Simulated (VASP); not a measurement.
# NbReMo (Fmm2) in VASP: a series of runs, part 2 of 2

VASP 6.6.1. Earlier steps stand in the parts before.

### 4 Single point, PBEsol

INCAR reads:

```
SYSTEM = NbReMo
PREC     = Accurate       ! precision mode
ENCUT    = 520            ! plane-wave cutoff, eV
EDIFF    = 1E-6           ! SCF threshold, eV
ISMEAR   = 0              ! smearing method
SIGMA    = 0.1            ! smearing width, eV
LREAL    = .FALSE.        ! projectors in reciprocal space
LASPH    = .TRUE.         ! aspherical terms in the spheres
NELM     = 100            ! most SCF steps
ALGO     = Normal         ! electronic algorithm
ISIF     = 2              ! what is computed and relaxed
LWAVE    = .FALSE.        ! write WAVECAR
LCHARG   = .FALSE.        ! write CHGCAR
GGA      = PS             ! functional
NBANDS   = 24             ! bands
```

KPOINTS reads:

```
Automatic mesh
0
G
  8 8 8
  0 0 0
```

POSCAR reads:

```
NbReMo
1.0
    0.0000000000      2.2369289657      6.6987702920
    1.5703009166      0.0000000000      6.6987702920
    1.5703009166      2.2369289657      0.0000000000
Nb Re Mo
1 1 1
Direct
    0.3321781026      0.3321781026      0.6678218974
    0.6641225234      0.6641225234      0.3358774766
    0.0036973740      0.0036973740      0.9963026260
```

On the command line:

```bash
> cat potpaw_PBE.64/Nb_sv/POTCAR potpaw_PBE.64/Re/POTCAR potpaw_PBE.64/Mo_sv/POTCAR > POTCAR
> mpirun -np 1 vasp_std > vasp.out
```

It took 2.2 min on 1 thread of Intel Xeon 6975P-C (Granite Rapids), shared host; peak memory 0.3 GiB.

It converged, with:

```
Free energy            : -36.2887 eV
Pressure               : 0.1 GPa
Largest force          : 0.024 eV/Å
Band gap on the k mesh : zero (bands 17 and 18 overlap by 2.22 eV)
```

Forces on the atoms (eV/Å):
```
Nb   0.000  0.000 -0.005
Re   0.000  0.000  0.024
Mo   0.000  0.000 -0.019
```

Stress tensor (GPa, compression positive):
```
-0.05  0.00  0.00
 0.00  0.13  0.00
 0.00  0.00  0.26
```

Levels at points of the mesh, in eV from the Fermi level:
| k point | band 13 | band 14 | band 15 | band 16 | band 17 | band 18 | band 19 | band 20 | band 21 | band 22 |
| --- | --- | --- | --- | --- | --- | --- | --- | --- | --- | --- |
| (0.00, 0.00, 0.00) | -2.43 | -1.51 | -1.42 | -1.12 | -0.89 | -0.63 | 1.00 | 1.19 | 1.56 | 1.93 |
| (0.50, 0.00, 0.00) | -3.29 | -2.66 | -1.18 | -0.92 | 0.96 | 1.41 | 1.54 | 1.91 | 2.58 | 3.10 |
| (0.50, 0.50, 0.00) | -2.09 | -1.83 | -1.17 | -1.15 | -0.93 | 0.44 | 0.69 | 1.17 | 1.27 | 1.48 |
| (0.50, 0.00, 0.50) | -4.20 | -3.57 | 1.07 | 1.08 | 1.32 | 1.65 | 1.69 | 2.60 | 2.73 | 3.78 |
| (0.00, 0.50, 0.50) | -2.87 | -1.98 | -1.77 | -1.45 | -0.06 | 0.84 | 3.77 | 4.52 | 4.61 | 4.65 |

Caveat: the PAW data sets were made with another functional, which shifts forces and pressure a little; spin-orbit coupling is left out, which moves the levels of the heavy elements.

### 5 Relaxation of cell and atoms, PBEsol

This run uses another cell than the first one, of 16.36 Å³/atom.

INCAR reads:

```
SYSTEM = NbReMo
PREC     = Accurate       ! precision mode
ENCUT    = 600            ! plane-wave cutoff, eV
EDIFF    = 1E-6           ! SCF threshold, eV
ISMEAR   = 0              ! smearing method
SIGMA    = 0.1            ! smearing width, eV
LREAL    = .False.        ! projectors in reciprocal space
LASPH    = .True.         ! aspherical terms in the spheres
NELM     = 100            ! most SCF steps
ALGO     = Normal         ! electronic algorithm
ISIF     = 3              ! what is computed and relaxed
LWAVE    = .False.        ! write WAVECAR
LCHARG   = .False.        ! write CHGCAR
GGA      = PS             ! functional
IBRION   = 2              ! ionic algorithm
NSW      = 100            ! ionic steps
EDIFFG   = -0.05          ! ionic threshold
```

KPOINTS reads:

```
Automatic mesh
0
Gamma
  8 8 8
  0 0 0
```

POSCAR reads:

```
NbReMo
1.0
    0.0000000000      2.2672610000      6.7804360000
    1.5966540000      0.0000000000      6.7804360000
    1.5966540000      2.2672610000      0.0000000000
Nb Re Mo
1 1 1
Direct
    0.3321510000      0.3321510000      0.6678490000
    0.6642960000      0.6642960000      0.3357040000
    0.0035510000      0.0035510000      0.9964490000
```

Potentials or basis: VASP PAW PBE potentials, release 64 (Nb_sv, Re, Mo_sv).

On the command line:

```bash
> cat potpaw_PBE.64/Nb_sv/POTCAR potpaw_PBE.64/Re/POTCAR potpaw_PBE.64/Mo_sv/POTCAR > POTCAR
> mpirun -np 1 vasp_std > vasp.out
```

OUTCAR:

```text
SYSTEM = NbReMo
   PREC = Accurate
   ENCUT = 600
   EDIFF = 1E-6
   ISMEAR = 0
   LREAL = .False.
   LASPH = .True.
   NELM = 100
   ISIF = 3
   GGA = PS
   IBRION = 2
   NSW = 100
   EDIFFG = -0.05

 ion  position               nearest neighbor table
   1  0.332  0.332  0.668-   2 2.78   2 2.78   3 2.82   3 2.82   2 3.21   2 3.21   3 3.25   3 3.25

   2  0.664  0.664  0.336-   3 2.70   3 2.70   1 2.78   1 2.78   3 3.15   3 3.15   1 3.21   1 3.21

   3  0.004  0.004  0.996-   2 2.70   2 2.70   1 2.82   1 2.82   2 3.15   2 3.15   1 3.25   1 3.25

  LATTYP: Found a face centered orthorhombic cell.
 ALAT       =     3.1933080000
 B/A-ratio  =     1.4200077161
 C/A-ratio  =     4.2466533137

  Lattice vectors:

 A1 = (   0.0000000000,   2.2672610000,   6.7804360000)
 A2 = (   1.5966540000,   0.0000000000,   6.7804360000)
 A3 = (   1.5966540000,   2.2672610000,   0.0000000000)

Analysis of symmetry for initial positions (statically):
=====================================================================
 Subroutine PRICEL returns:
 Original cell was already a primitive cell.

 Routine SETGRP: Setting up the symmetry group for a
 face centered orthorhombic supercell.

 Subroutine GETGRP returns: Found  4 space group operations
 (whereof  4 operations were pure point group operations)
 out of a pool of  8 trial point group operations.

The static configuration has the point symmetry C_2v.

Analysis of symmetry for dynamics (positions and initial velocities):
=====================================================================
 Subroutine PRICEL returns:
 Original cell was already a primitive cell.

 Routine SETGRP: Setting up the symmetry group for a
 face centered orthorhombic supercell.

 Subroutine GETGRP returns: Found  4 space group operations
 (whereof  4 operations were pure point group operations)
 out of a pool of  8 trial point group operations.

The dynamic configuration has the point symmetry C_2v.

 Subroutine INISYM returns: Found  4 space group operations
 (whereof  4 operations are pure point group operations),
 and found     1 'primitive' translations

----------------------------------------------------------------------------------------

                                     Primitive cell

  volume of cell :      49.0908

  direct lattice vectors                    reciprocal lattice vectors
     0.000000000  2.267261000  6.780436000    -0.313154885  0.220530411  0.073741571
     1.596654000  0.000000000  6.780436000     0.313154885 -0.220530411  0.073741571
     1.596654000  2.267261000  0.000000000     0.313154885  0.220530411 -0.073741571

  length of vectors
     7.149460455  6.965889487  2.773044615     0.390048027  0.390048027  0.390048027

  position of ions in fractional coordinates (direct lattice)
     0.332151000  0.332151000  0.667849000
     0.664296000  0.664296000  0.335704000
     0.003551000  0.003551000  0.996449000

  ion indices of the primitive-cell ions
   primitive index   ion index
                 1           1
                 2           2
                 3           3

[... 52 lines left out ...]
 [... further k-points ...]
   k-points           NKPTS =     95   k-points in BZ     NKDIM =     95   number of bands    NBANDS=     21
   number of dos      NEDOS =    301   number of ions     NIONS =      3
   total plane-waves  NPLWV =  80640
   dimension x,y,z NGX =    60 NGY =   56 NGZ =   24
   dimension x,y,z NGXF=   120 NGYF=  112 NGZF=   48
   ions per type =               1   1   1
   NGX,Y,Z   is equivalent  to a cutoff of  13.95, 13.36, 14.39 a.u.
   NGXF,Y,Z  is equivalent  to a cutoff of  27.90, 26.73, 28.78 a.u.
 SYSTEM =  NbReMo
   PREC   = accura    normal or accurate (medium, high low for compatibility)
   ISTART =      0    job   : 0-new  1-cont  2-samecut
   ICHARG =      2    charge: 1-file 2-atom 10-const
   ISPIN  =      1    spin polarized calculation?
   LNONCOLLINEAR =      F non collinear calculations
   LSORBIT =      F    spin-orbit coupling
   LASPH  =      T    aspherical Exc in radial PAW
   ENCUT  =  600.0 eV  44.10 Ry    6.64 a.u.  14.28 13.91  5.54*2*pi/ulx,y,z
   NELM   =    100;   NELMIN=  2; NELMDL= -5     # of ELM steps
   EDIFF  = 0.1E-05   stopping-criterion for ELM
   LREAL  =      F    real-space projection
   EDIFFG = -.5E-01   stopping-criterion for IOM
   NSW    =    100    number of steps for IOM
   IBRION =      2    ionic relax: 0-MD 1-quasi-New 2-CG
   NFREE  =      1    steps in history (QN), initial steepest desc. (CG)
   ISIF   =      3    stress and relaxation
   ISYM   =      2    0-nonsym 1-usesym 2-fastsym
   POTIM  = 0.5000    time-step for ionic-motion
   TEBEG  =    0.0;   TEEND  =   0.0 temperature during run
   PSTRESS=    0.0 pullay stress
   NELECT =      34.0000    total number of electrons
   NUPDOWN=      -1.0000    fix difference up-down
   EMIN   =  10.00;   EMAX   =-10.00  energy-range for DOS
   EFERMI =   0.00;   METHOD = LEGACY
   ISMEAR =     0;   SIGMA  =   0.10  broadening in eV -4-tet -1-fermi 0-gaus
   EFERMI_NEDOS =   21; number of points for ismear=-14 and -15
   IALGO  =     38    algorithm
   IMIX   =      4    mixing-type and parameters
     AMIX     =   0.40;   BMIX     =  1.00
     AMIX_MAG =   1.60;   BMIX_MAG =  1.00
  volume/ion in A,a.u.               =      16.36       110.43
  Fermi-wavevector in a.u.,A,eV,Ry     =   1.448442  2.737159 28.544814  2.097985
  Thomas-Fermi vector in A             =   2.566283
   LORBIT       =      0    0 simple, 1 ext, 2 COOP (PROOUT), +10 PAW based schemes
   GGA     = PS    functional components
   LHFCALC =     F    Hartree Fock is set to
   AEXX    =    0.0000 exact exchange contribution
   IVDW    =     0    specifies the selected vdW correction
   LEPSILON=     F    determine dielectric tensor
   LRPA    =     F    only Hartree local field effects (RPA)
 conjugate gradient relaxation of ions
 non-spin polarized calculation
 Gauss-broadening in eV      SIGMA  =   0.10
  energy-cutoff  :      600.00
  volume of cell :       49.09
 maximum number of plane-waves:      1668
 NGX is ok and might be reduce to    60
   NGX = 29   NGY = 27   NGZ = 11

--------------------------------------- Ionic step        1  -------------------------------------------

 number of electron      34.0000000 magnetization

 Free energy of the ion-electron system (eV)
  ---------------------------------------------------
  ext. energy  EPLUGINS =         0.00000000
  ---------------------------------------------------
  free energy    TOTEN  =       -36.22075047 eV

  energy without entropy =      -36.21000955  energy(sigma->0) =      -36.21538001

------------------------ aborting loop because EDIFF is reached ----------------------------------------

  FORCE on cell =-STRESS in cart. coord.  units (eV):
  Direction    XX          YY          ZZ          XY          YZ          ZX
  --------------------------------------------------------------------------------------
  -------------------------------------------------------------------------------------
  Total       -3.4280526     -3.1844715     -3.2440465      0.0000000      0.0000000      0.0000000
  in kB     -111.8814579   -103.9316916   -105.8760444      0.0000000      0.0000000      0.0000000
  external PRESSURE =    -107.2297313 kB  Pullay stress =       0.0000000 kB
[... 172 lines left out ...]
--------------------------------------- Ionic step        6  -------------------------------------------

 number of electron      34.0000000 magnetization

 Free energy of the ion-electron system (eV)
  ---------------------------------------------------
  ext. energy  EPLUGINS =         0.00000000
  ---------------------------------------------------
  free energy    TOTEN  =       -36.29099616 eV

  energy without entropy =      -36.27997304  energy(sigma->0) =      -36.28548460

 E-fermi :  11.1467     XC(G=0): -13.4515

 val. band max:       11.1465038159   @ k =  -0.2500   0.0000   0.1250
 cond. band min:      11.1507373226   @ k =  -0.2500   0.0000   0.2500
 fundamental gap:      0.0042335067
 Fermi energy:        11.1467044283

 k-point     1 :       0.0000    0.0000    0.0000
  band No.  band energies     occupation
      1     -49.8258      2.00000
      2     -43.4255      2.00000
      3     -24.0270      2.00000
      4     -23.4856      2.00000
      5     -23.2513      2.00000
      6     -19.5975      2.00000
[... 565 lines left out ...]
     20      13.0404      0.00000
     21      13.4113      0.00000

 [... further k-points ...]

------------------------ aborting loop because EDIFF is reached ----------------------------------------

  FORCE on cell =-STRESS in cart. coord.  units (eV):
  Direction    XX          YY          ZZ          XY          YZ          ZX
  --------------------------------------------------------------------------------------
  -------------------------------------------------------------------------------------
  Total        0.0592007      0.0327361      0.0547403      0.0000000      0.0000000      0.0000000
  in kB        2.0159465      1.1147531      1.8640576      0.0000000      0.0000000      0.0000000
  external PRESSURE =       1.6649191 kB  Pullay stress =       0.0000000 kB
[... 18 lines left out ...]
  FREE ENERGIE OF THE ION-ELECTRON SYSTEM (eV)
  ---------------------------------------------------
  free  energy   TOTEN  =       -36.2909961589 eV

  energy  without entropy=      -36.2799730409  energy(sigma->0) =      -36.28548460

 reached required accuracy - stopping structural energy minimisation
```

Run time: 8.4 min. Hardware: 1 thread of Intel Xeon 6975P-C (Granite Rapids), shared host; peak memory 0.39 GiB.

Results:

| Item | Value |
| --- | --- |
| Free energy | -36.2910 eV |
| Relaxed volume | 15.68 Å³/atom |
| Relaxed cell | a = 7.065 Å, b = 6.882 Å, c = 2.733 Å, α = 82.48°, β = 74.97°, γ = 22.55° |
| Space group after relaxing (to 0.1 Å) | Fmm2 (No. 42) |
| Energy gained by relaxing | 23.4 meV/atom |
| Ionic steps | 6 |
| Pressure after relaxing | 0.2 GPa |
| Largest force after relaxing | 0.006 eV/Å |
| Band gap on the k mesh | zero (bands 17 and 18 overlap by 2.22 eV) |

Forces in eV/Å, atoms in the order of the input:
```
Nb   0.000  0.000  0.006
Re   0.000  0.000  0.000
Mo   0.000  0.000 -0.006
```

Stress tensor (GPa, compression positive):
```
0.20 0.00 0.00
0.00 0.11 0.00
0.00 0.00 0.19
```

The path:
| step | energy change (eV) | largest force (eV/Å) | pressure (GPa) | volume (Å³) |
| --- | --- | --- | --- | --- |
| 1 | 0.0000 | 0.1636 | -10.72 | 49.09 |
| 2 | 0.5955 | 0.7909 | 44.05 | 41.71 |
| 3 | -0.0697 | 0.0133 | -0.52 | 47.17 |
| 4 | -0.0698 | 0.0177 | -0.07 | 47.10 |
| 5 | -0.0698 | 0.0199 | 0.12 | 47.06 |
| 6 | -0.0702 | 0.0057 | 0.17 | 47.05 |

Final structure:
```xyz
3
Lattice="0.0000 2.2375 6.7012 1.5690 0.0000 6.7012 1.5690 2.2375 0.0000" Properties=species:S:1:pos:R:3 pbc="T T T"
Nb    1.5690    2.2375    4.4515
Re    1.5690    2.2375    8.9020
Mo    1.5690    2.2375    0.0488
```

Caveat: the PAW data sets were made with another functional, which shifts forces and pressure a little; spin-orbit coupling is left out, which moves the levels of the heavy elements.

### 6 Summary

```csv
task,cell,k mesh,cutoff (eV),gap on the mesh (eV),pressure (GPa),largest force (eV/Å)
single point,"a = 7.070, b = 6.888, c = 2.733 Å, angles 82.5, 75.0, 22.5°, 3 atoms, atomic positions A",16 × 16 × 16,520,none,-0.1,0.03
single point,"a = 7.149, b = 6.966, c = 2.773 Å, angles 82.4, 75.0, 22.6°, 3 atoms, atomic positions B",8 × 8 × 8,520,none,-10.7,0.17
single point,"a = 7.062, b = 6.880, c = 2.733 Å, angles 82.5, 75.0, 22.6°, 3 atoms, atomic positions C",8 × 8 × 8,520,none,0.1,0.02
relaxation of cell and atoms,"relaxed from a = 7.149, b = 6.966, c = 2.773 Å, angles 82.4, 75.0, 22.6°, 3 atoms, atomic positions B",8 × 8 × 8,600,none,0.2,0.01
```

Alike in all rows: level PBEsol; potentials or basis VASP PAW PBE potentials, release 64 (Nb_sv, Re, Mo_sv); no spin polarisation; smearing gaussian 0.1 eV.

Caveats: the PAW data sets were made with another functional, which shifts forces and pressure a little; spin-orbit coupling is left out, which moves the levels of the heavy elements; the cell stands under tension (at least some runs).

Total energies depend on the potentials used, so only differences within one code and one set of settings carry meaning.

The gap in the log of VASP goes by the Fermi energy; the results here count the filled bands.